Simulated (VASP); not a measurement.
# LiY3: single point with PBEsol+D4

LiY3:

```
Li Y
1.0
     4.91971    0.00000    0.00000
     0.00000    4.91971    0.00000
     0.00000    0.00000    4.91971
Li Y
1 3
Direct
  0.00000 0.00000 0.00000
  0.50000 0.50000 0.00000
  0.50000 0.00000 0.50000
  0.00000 0.50000 0.50000
```

The cell comes from a database or a generator and needn't be the stable form of this composition.

```json
{
 "Program": "VASP 6.6.1",
 "Task": "single point",
 "Functional": "PBEsol",
 "Dispersion": "D4",
 "Potentials or basis": "VASP PAW PBE potentials, release 64 (Li_sv, Y_sv)",
 "Cutoff": "520 eV",
 "k mesh": "5 × 5 × 5",
 "Occupations": "fermi-dirac, width 0.05 eV",
 "Spin": "no spin polarisation",
 "Dipole correction": "no",
 "Further INCAR settings": "ALGO = Normal; EDIFF = 1e-06; NBANDS = 26"
}
```

The band gap on the k mesh is none (metal or under the smearing width). The dispersion energy per atom is -0.102 eV.

Levels at points of the mesh, in eV from the Fermi level:
| k point | band 15 | band 16 | band 17 | band 18 | band 19 | band 20 | band 21 | band 22 |
| --- | --- | --- | --- | --- | --- | --- | --- | --- |
| (0.00, 0.00, 0.00) | -1.95 | -0.75 | -0.75 | -0.37 | -0.37 | -0.37 | 1.94 | 1.94 |

It took 59 s on 1 thread of Intel(R) Xeon(R) Platinum 8375C CPU @ 2.90GHz (Ice Lake), with other jobs on the host, peak memory 0.25 GiB.
